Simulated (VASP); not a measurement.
# YAs2Ir2 (I4/mmm) in VASP: single point with PBE

Aim: the single point of YAs2Ir2 with PBE.

Everything below comes from runs of VASP 6.6.1. Logs are shortened: lines on timing, memory, paths and dates and some standing lists are left out, and cuts for length are marked.

### 1 The cell of the first run

It takes space group I4/mmm (No. 139, tetragonal). Conventional cell: a = 4.043 Å, b = 4.043 Å, c = 11.351 Å, α = 90.00°, β = 90.00°, γ = 90.00°. Ir (site symmetry -4m2) has 4 As at 2.49 Å and 4 Ir at 2.86 Å within 3.3 Å. Within 4.3 Å of Y (site symmetry 4/mmm) lie 10 As at 3.18 to 4.29 Å and 8 Ir at 3.48 Å and 4 Y at 4.04 Å. As (site symmetry 4mm) has 4 Ir at 2.49 Å and 1 As at 2.78 Å and 4 Y at 3.18 Å within 3.3 Å.

### 2 Single point, PBE

The input, INCAR:

```
SYSTEM = YAs2Ir2
PREC = Accurate
ENCUT = 520
EDIFF = 1E-6
ISMEAR = -1
SIGMA = 0.05
LREAL = .FALSE.
LASPH = .TRUE.
NELM = 100
ALGO = Normal
ISIF = 2
LWAVE = .FALSE.
LCHARG = .FALSE.
GGA = PE
NBANDS = 28
```

The input, KPOINTS:

```
Automatic mesh
0
G
  8 8 8
  0 0 0
```

The input, POSCAR:

```
YAs2Ir2
1.0
   -2.0216306491      2.0216306491      5.6755847611
    2.0216306491     -2.0216306491      5.6755847611
    2.0216306491      2.0216306491     -5.6755847611
Ir Y As
2 1 2
Direct
    0.2500000000      0.7500000000      0.5000000000
    0.7500000000      0.2500000000      0.5000000000
    0.0000000000      0.0000000000      0.0000000000
    0.6222780943      0.6222780943      0.0000000000
    0.3777219057      0.3777219057      0.0000000000
```

Potentials or basis: VASP PAW PBE potentials, release 64 (Ir, Y_sv, As).

Run with:

```bash
cat potpaw_PBE.64/Ir/POTCAR potpaw_PBE.64/Y_sv/POTCAR potpaw_PBE.64/As/POTCAR > POTCAR
mpirun -np 1 vasp_std > vasp.out
```

OUTCAR:

```text
SYSTEM = YAs2Ir2
   PREC = Accurate
   ENCUT = 520
   EDIFF = 1E-6
   ISMEAR = -1
   LREAL = .FALSE.
   LASPH = .TRUE.
   NELM = 100
   ISIF = 2
   GGA = PE

 ion  position               nearest neighbor table
   1  0.250  0.750  0.500-   5 2.49   4 2.49   5 2.49   4 2.49   2 2.86   2 2.86   2 2.86   2 2.86
                             3 3.48   3 3.48   3 3.48   3 3.48
   2  0.750  0.250  0.500-   5 2.49   4 2.49   5 2.49   4 2.49   1 2.86   1 2.86   1 2.86   1 2.86
                             3 3.48   3 3.48   3 3.48   3 3.48
   3  0.000  0.000  0.000-   4 3.18   4 3.18   4 3.18   5 3.18   4 3.18   5 3.18   5 3.18   5 3.18
                             1 3.48   2 3.48   2 3.48   1 3.48   2 3.48   1 3.48   1 3.48   2 3.48
   4  0.622  0.622  0.000-   1 2.49   2 2.49   1 2.49   2 2.49   5 2.78   3 3.18   3 3.18   3 3.18
                             3 3.18
   5  0.378  0.378  0.000-   1 2.49   2 2.49   1 2.49   2 2.49   4 2.78   3 3.18   3 3.18   3 3.18
                             3 3.18

  LATTYP: Found a body centered tetragonal cell.
 ALAT       =     4.0432612982
 C/A-ratio  =     2.8074291234

  Lattice vectors:

 A1 = (  -2.0216306491,   2.0216306491,   5.6755847611)
 A2 = (   2.0216306491,  -2.0216306491,   5.6755847611)
 A3 = (   2.0216306491,   2.0216306491,  -5.6755847611)

Analysis of symmetry for initial positions (statically):
=====================================================================
 Subroutine PRICEL returns:
 Original cell was already a primitive cell.

 Routine SETGRP: Setting up the symmetry group for a
 body centered tetragonal supercell.

 Subroutine GETGRP returns: Found 16 space group operations
 (whereof 16 operations were pure point group operations)
 out of a pool of 16 trial point group operations.

The static configuration has the point symmetry D_4h.

Analysis of symmetry for dynamics (positions and initial velocities):
=====================================================================
 Subroutine PRICEL returns:
 Original cell was already a primitive cell.

 Routine SETGRP: Setting up the symmetry group for a
 body centered tetragonal supercell.

 Subroutine GETGRP returns: Found 16 space group operations
 (whereof 16 operations were pure point group operations)
 out of a pool of 16 trial point group operations.

The dynamic configuration has the point symmetry D_4h.

 Subroutine INISYM returns: Found 16 space group operations
 (whereof 16 operations are pure point group operations),
 and found     1 'primitive' translations

----------------------------------------------------------------------------------------

                                     Primitive cell

  volume of cell :      92.7842

  direct lattice vectors                    reciprocal lattice vectors
    -2.021630649  2.021630649  5.675584761     0.000000000  0.247325099  0.088096649
     2.021630649 -2.021630649  5.675584761     0.247325099  0.000000000  0.088096649
     2.021630649  2.021630649 -5.675584761     0.247325099  0.247325099  0.000000000

  length of vectors
     6.355017179  6.355017179  6.355017179     0.262546613  0.262546613  0.349770509

  position of ions in fractional coordinates (direct lattice)
     0.250000000  0.750000000  0.500000000
     0.750000000  0.250000000  0.500000000
     0.000000000  0.000000000  0.000000000
     0.622278094  0.622278094  0.000000000
     0.377721906  0.377721906  0.000000000

  ion indices of the primitive-cell ions
   primitive index   ion index
                 1           1
                 2           2
                 3           3
                 4           4
                 5           5

----------------------------------------------------------------------------------------

 KPOINTS: Automatic mesh

Automatic generation of k-mesh.
 Grid dimensions read from file:
 generate k-points for:    8    8    8

 Generating k-lattice:

  Cartesian coordinates                     Fractional coordinates (reciprocal lattice)
     0.000000000  0.030915637  0.011012081     0.125000000  0.000000000 -0.000000000
     0.030915637  0.000000000  0.011012081     0.000000000  0.125000000 -0.000000000
     0.030915637  0.030915637  0.000000000     0.000000000  0.000000000  0.125000000

  Length of vectors
     0.032818327  0.032818327  0.043721314

  Shift w.r.t. Gamma in fractional coordinates (k-lattice)
     0.000000000  0.000000000  0.000000000

 Subroutine IBZKPT returns following result:
 ===========================================

 Found     59 irreducible k-points:

 Following reciprocal coordinates:
            Coordinates               Weight
  0.000000  0.000000  0.000000      1.000000
  0.125000  0.000000  0.000000      8.000000
  0.250000  0.000000  0.000000      8.000000
  0.375000 -0.000000  0.000000      8.000000
  0.500000  0.000000  0.000000      4.000000
  0.125000  0.125000  0.000000      8.000000
[... 16 lines left out ...]
  0.250000  0.125000  0.125000     16.000000
  0.375000  0.125000  0.125000      8.000000
 [... further k-points ...]
   k-points           NKPTS =     59   k-points in BZ     NKDIM =     59   number of bands    NBANDS=     28
   number of dos      NEDOS =    301   number of ions     NIONS =      5
   total plane-waves  NPLWV = 110592
   dimension x,y,z NGX =    48 NGY =   48 NGZ =   48
   dimension x,y,z NGXF=    96 NGYF=   96 NGZF=   96
   ions per type =               2   1   2
   NGX,Y,Z   is equivalent  to a cutoff of  12.56, 12.56, 12.56 a.u.
   NGXF,Y,Z  is equivalent  to a cutoff of  25.11, 25.11, 25.11 a.u.
 SYSTEM =  YAs2Ir2
   PREC   = accura    normal or accurate (medium, high low for compatibility)
   ISTART =      0    job   : 0-new  1-cont  2-samecut
   ICHARG =      2    charge: 1-file 2-atom 10-const
   ISPIN  =      1    spin polarized calculation?
   LNONCOLLINEAR =      F non collinear calculations
   LSORBIT =      F    spin-orbit coupling
   LASPH  =      T    aspherical Exc in radial PAW
   ENCUT  =  520.0 eV  38.22 Ry    6.18 a.u.  11.82 11.82 11.82*2*pi/ulx,y,z
   NELM   =    100;   NELMIN=  2; NELMDL= -5     # of ELM steps
   EDIFF  = 0.1E-05   stopping-criterion for ELM
   LREAL  =      F    real-space projection
   EDIFFG = 0.1E-04   stopping-criterion for IOM
   NSW    =      0    number of steps for IOM
   IBRION =     -1    ionic relax: 0-MD 1-quasi-New 2-CG
   NFREE  =      0    steps in history (QN), initial steepest desc. (CG)
   ISIF   =      2    stress and relaxation
   ISYM   =      2    0-nonsym 1-usesym 2-fastsym
   POTIM  = 0.5000    time-step for ionic-motion
   TEBEG  =    0.0;   TEEND  =   0.0 temperature during run
   PSTRESS=    0.0 pullay stress
   NELECT =      39.0000    total number of electrons
   NUPDOWN=      -1.0000    fix difference up-down
   EMIN   =  10.00;   EMAX   =-10.00  energy-range for DOS
   EFERMI =   0.00;   METHOD = LEGACY
   ISMEAR =    -1;   SIGMA  =   0.05  broadening in eV -4-tet -1-fermi 0-gaus
   EFERMI_NEDOS =   21; number of points for ismear=-14 and -15
   IALGO  =     38    algorithm
   IMIX   =      4    mixing-type and parameters
     AMIX     =   0.40;   BMIX     =  1.00
     AMIX_MAG =   1.60;   BMIX_MAG =  1.00
  volume/ion in A,a.u.               =      18.56       125.23
  Fermi-wavevector in a.u.,A,eV,Ry     =   1.226323  2.317415 20.461375  1.503869
  Thomas-Fermi vector in A             =   2.361328
   LORBIT       =      0    0 simple, 1 ext, 2 COOP (PROOUT), +10 PAW based schemes
   GGA     = PE    functional components
   LHFCALC =     F    Hartree Fock is set to
   AEXX    =    0.0000 exact exchange contribution
   IVDW    =     0    specifies the selected vdW correction
   LEPSILON=     F    determine dielectric tensor
   LRPA    =     F    only Hartree local field effects (RPA)
 non-spin polarized calculation
  energy-cutoff  :      520.00
  volume of cell :       92.78
 maximum number of plane-waves:      2528
   NGX = 23   NGY = 23   NGZ = 23

 number of electron      39.0000000 magnetization

 Free energy of the ion-electron system (eV)
  ---------------------------------------------------
  ext. energy  EPLUGINS =         0.00000000
  ---------------------------------------------------
  free energy    TOTEN  =       -36.30268363 eV

  energy without entropy =      -36.28091296  energy(sigma->0) =      -36.29179830

 E-fermi :   7.3124     XC(G=0): -11.5344

 val. band max:        7.2771832239   @ k =  -0.3750   0.3750   0.1250
 cond. band min:       7.3206718241   @ k =  -0.1250   0.5000   0.1250
 fundamental gap:      0.0434886002
 Fermi energy:         7.3123968857

 k-point     1 :       0.0000    0.0000    0.0000
  band No.  band energies     occupation
      1     -36.0736      2.00000
      2     -16.0790      2.00000
      3     -16.0057      2.00000
      4     -16.0057      2.00000
      5      -6.5525      2.00000
      6      -4.3636      2.00000
[... 20 lines left out ...]
     27      11.4543      0.00000
     28      11.4543      0.00000

 k-point     2 :       0.1250    0.0000    0.0000
  band No.  band energies     occupation
      1     -36.0729      2.00000
      2     -16.0772      2.00000
      3     -16.0233      2.00000
      4     -16.0038      2.00000
      5      -6.4249      2.00000
      6      -4.3851      2.00000
[... 20 lines left out ...]
     27      10.8747      0.00000
     28      11.4627      0.00000

 k-point     3 :       0.2500    0.0000    0.0000
  band No.  band energies     occupation
      1     -36.0712      2.00000
      2     -16.0728      2.00000
      3     -16.0651      2.00000
      4     -15.9993      2.00000
      5      -6.0847      2.00000
      6      -4.4515      2.00000
[... 20 lines left out ...]
     27      11.2832      0.00000
     28      11.3834      0.00000

 k-point     4 :       0.3750   -0.0000    0.0000
  band No.  band energies     occupation
      1     -36.0694      2.00000
      2     -16.1064      2.00000
      3     -16.0680      2.00000
      4     -15.9947      2.00000
      5      -5.6679      2.00000
      6      -4.5657      2.00000
[... 20 lines left out ...]
     27      11.2069      0.00000
     28      12.1246      0.00000

 k-point     5 :       0.5000    0.0000    0.0000
  band No.  band energies     occupation
      1     -36.0687      2.00000
      2     -16.1233      2.00000
      3     -16.0661      2.00000
      4     -15.9929      2.00000
      5      -5.4448      2.00000
      6      -4.6531      2.00000
[... 20 lines left out ...]
     27      10.7613      0.00000
     28      12.3886      0.00000

 k-point     6 :       0.1250    0.1250    0.0000
  band No.  band energies     occupation
      1     -36.0722      2.00000
      2     -16.0758      2.00000
      3     -16.0233      2.00000
      4     -16.0187      2.00000
      5      -6.2768      2.00000
      6      -4.4523      2.00000
[... 463 lines left out ...]
      5      -5.2623      2.00000
      6      -4.1494      2.00000
[... 20 lines left out ...]
     27      11.0065      0.00000
     28      11.5186      0.00000

 k-point    22 :       0.1250    0.1250    0.1250
  band No.  band energies     occupation
      1     -36.0688      2.00000
      2     -16.0659      2.00000
      3     -16.0595      2.00000
      4     -16.0503      2.00000
      5      -5.7872      2.00000
      6      -4.3526      2.00000
[... 20 lines left out ...]
     27      11.0543      0.00000
     28      11.4936      0.00000

 k-point    23 :       0.2500    0.1250    0.1250
  band No.  band energies     occupation
      1     -36.0671      2.00000
      2     -16.0938      2.00000
      3     -16.0614      2.00000
      4     -16.0474      2.00000
      5      -5.4951      2.00000
      6      -4.3860      2.00000
[... 20 lines left out ...]
     27      10.9962      0.00000
     28      11.6821      0.00000

 k-point    24 :       0.3750    0.1250    0.1250
  band No.  band energies     occupation
      1     -36.0664      2.00000
      2     -16.1095      2.00000
      3     -16.0595      2.00000
      4     -16.0446      2.00000
      5      -5.3542      2.00000
      6      -4.4171      2.00000
[... 20 lines left out ...]
     27      10.9470      0.00000
     28      12.1627      0.00000

 [... further k-points ...]
[... 5 lines left out ...]
  --------------------------------------------------------------------------------------
  -------------------------------------------------------------------------------------
  Total        0.2278389      0.2278389      0.1826431      0.0000000      0.0000000      0.0000000
  in kB        3.9342697      3.9342697      3.1538391      0.0000000      0.0000000      0.0000000
  external PRESSURE =       3.6741262 kB  Pullay stress =       0.0000000 kB

 VOLUME and BASIS-vectors are now :
 -----------------------------------------------------------------------------
  energy-cutoff  :      520.00
  volume of cell :       92.78
      direct lattice vectors                 reciprocal lattice vectors
    -2.021630649  2.021630649  5.675584761     0.000000000  0.247325099  0.088096649
     2.021630649 -2.021630649  5.675584761     0.247325099  0.000000000  0.088096649
     2.021630649  2.021630649 -5.675584761     0.247325099  0.247325099  0.000000000

 POSITION                                       TOTAL-FORCE (eV/Angst)
 -----------------------------------------------------------------------------------
      2.02163      0.00000      2.83779         0.000000      0.000000      0.000000
      0.00000      2.02163      2.83779         0.000000      0.000000      0.000000
      0.00000      0.00000      0.00000         0.000000      0.000000     -0.000000
      0.00000      0.00000      7.06358         0.000000      0.000000     -0.061426
      0.00000      0.00000      4.28759        -0.000000     -0.000000      0.061426
 -----------------------------------------------------------------------------------
    total drift:                                0.000000     -0.000000      0.000000

  FREE ENERGIE OF THE ION-ELECTRON SYSTEM (eV)
  ---------------------------------------------------
  free  energy   TOTEN  =       -36.3026836317 eV

  energy  without entropy=      -36.2809129608  energy(sigma->0) =      -36.29179830
```

It took 3.8 min on 1 thread of Intel Xeon Platinum 8488C (Sapphire Rapids), shared host; peak memory 0.45 GiB.

Results:

```yaml
Free_energy: -36.3027 eV
Pressure: 0.4 GPa
Largest_force: 0.061 eV/Å
Band_gap_on_the_k_mesh: zero (an odd number of electrons rules out a gap without spin polarisation)
```

Forces on the atoms (eV/Å):
```
Ir   0.000  0.000  0.000
Ir   0.000  0.000  0.000
Y    0.000  0.000  0.000
As   0.000  0.000 -0.061
As   0.000  0.000  0.061
```

Stress tensor (GPa, compression positive):
```
0.39 0.00 0.00
0.00 0.39 0.00
0.00 0.00 0.32
```

Levels at points of the mesh, in eV from the Fermi level:
```csv
k point,band 16,band 17,band 18,band 19,band 20,band 21,band 22,band 23
"(0.00, 0.00, 0.00)",-1.15,-1.15,-0.87,-0.65,0.67,0.84,1.38,1.38
"(0.50, 0.00, 0.00)",-2.77,-2.59,-2.16,-0.54,-0.05,0.76,1.95,2.17
"(0.50, 0.50, 0.00)",-2.13,-2.09,-1.51,-1.49,-0.74,0.71,1.03,3.08
"(0.50, 0.50, 0.50)",-0.80,-0.80,-0.72,-0.50,0.84,0.86,2.12,2.17
```

Caveat: spin-orbit coupling is left out, which moves the levels of the heavy elements.

The gap in the log of VASP goes by the Fermi energy; the results here count the filled bands.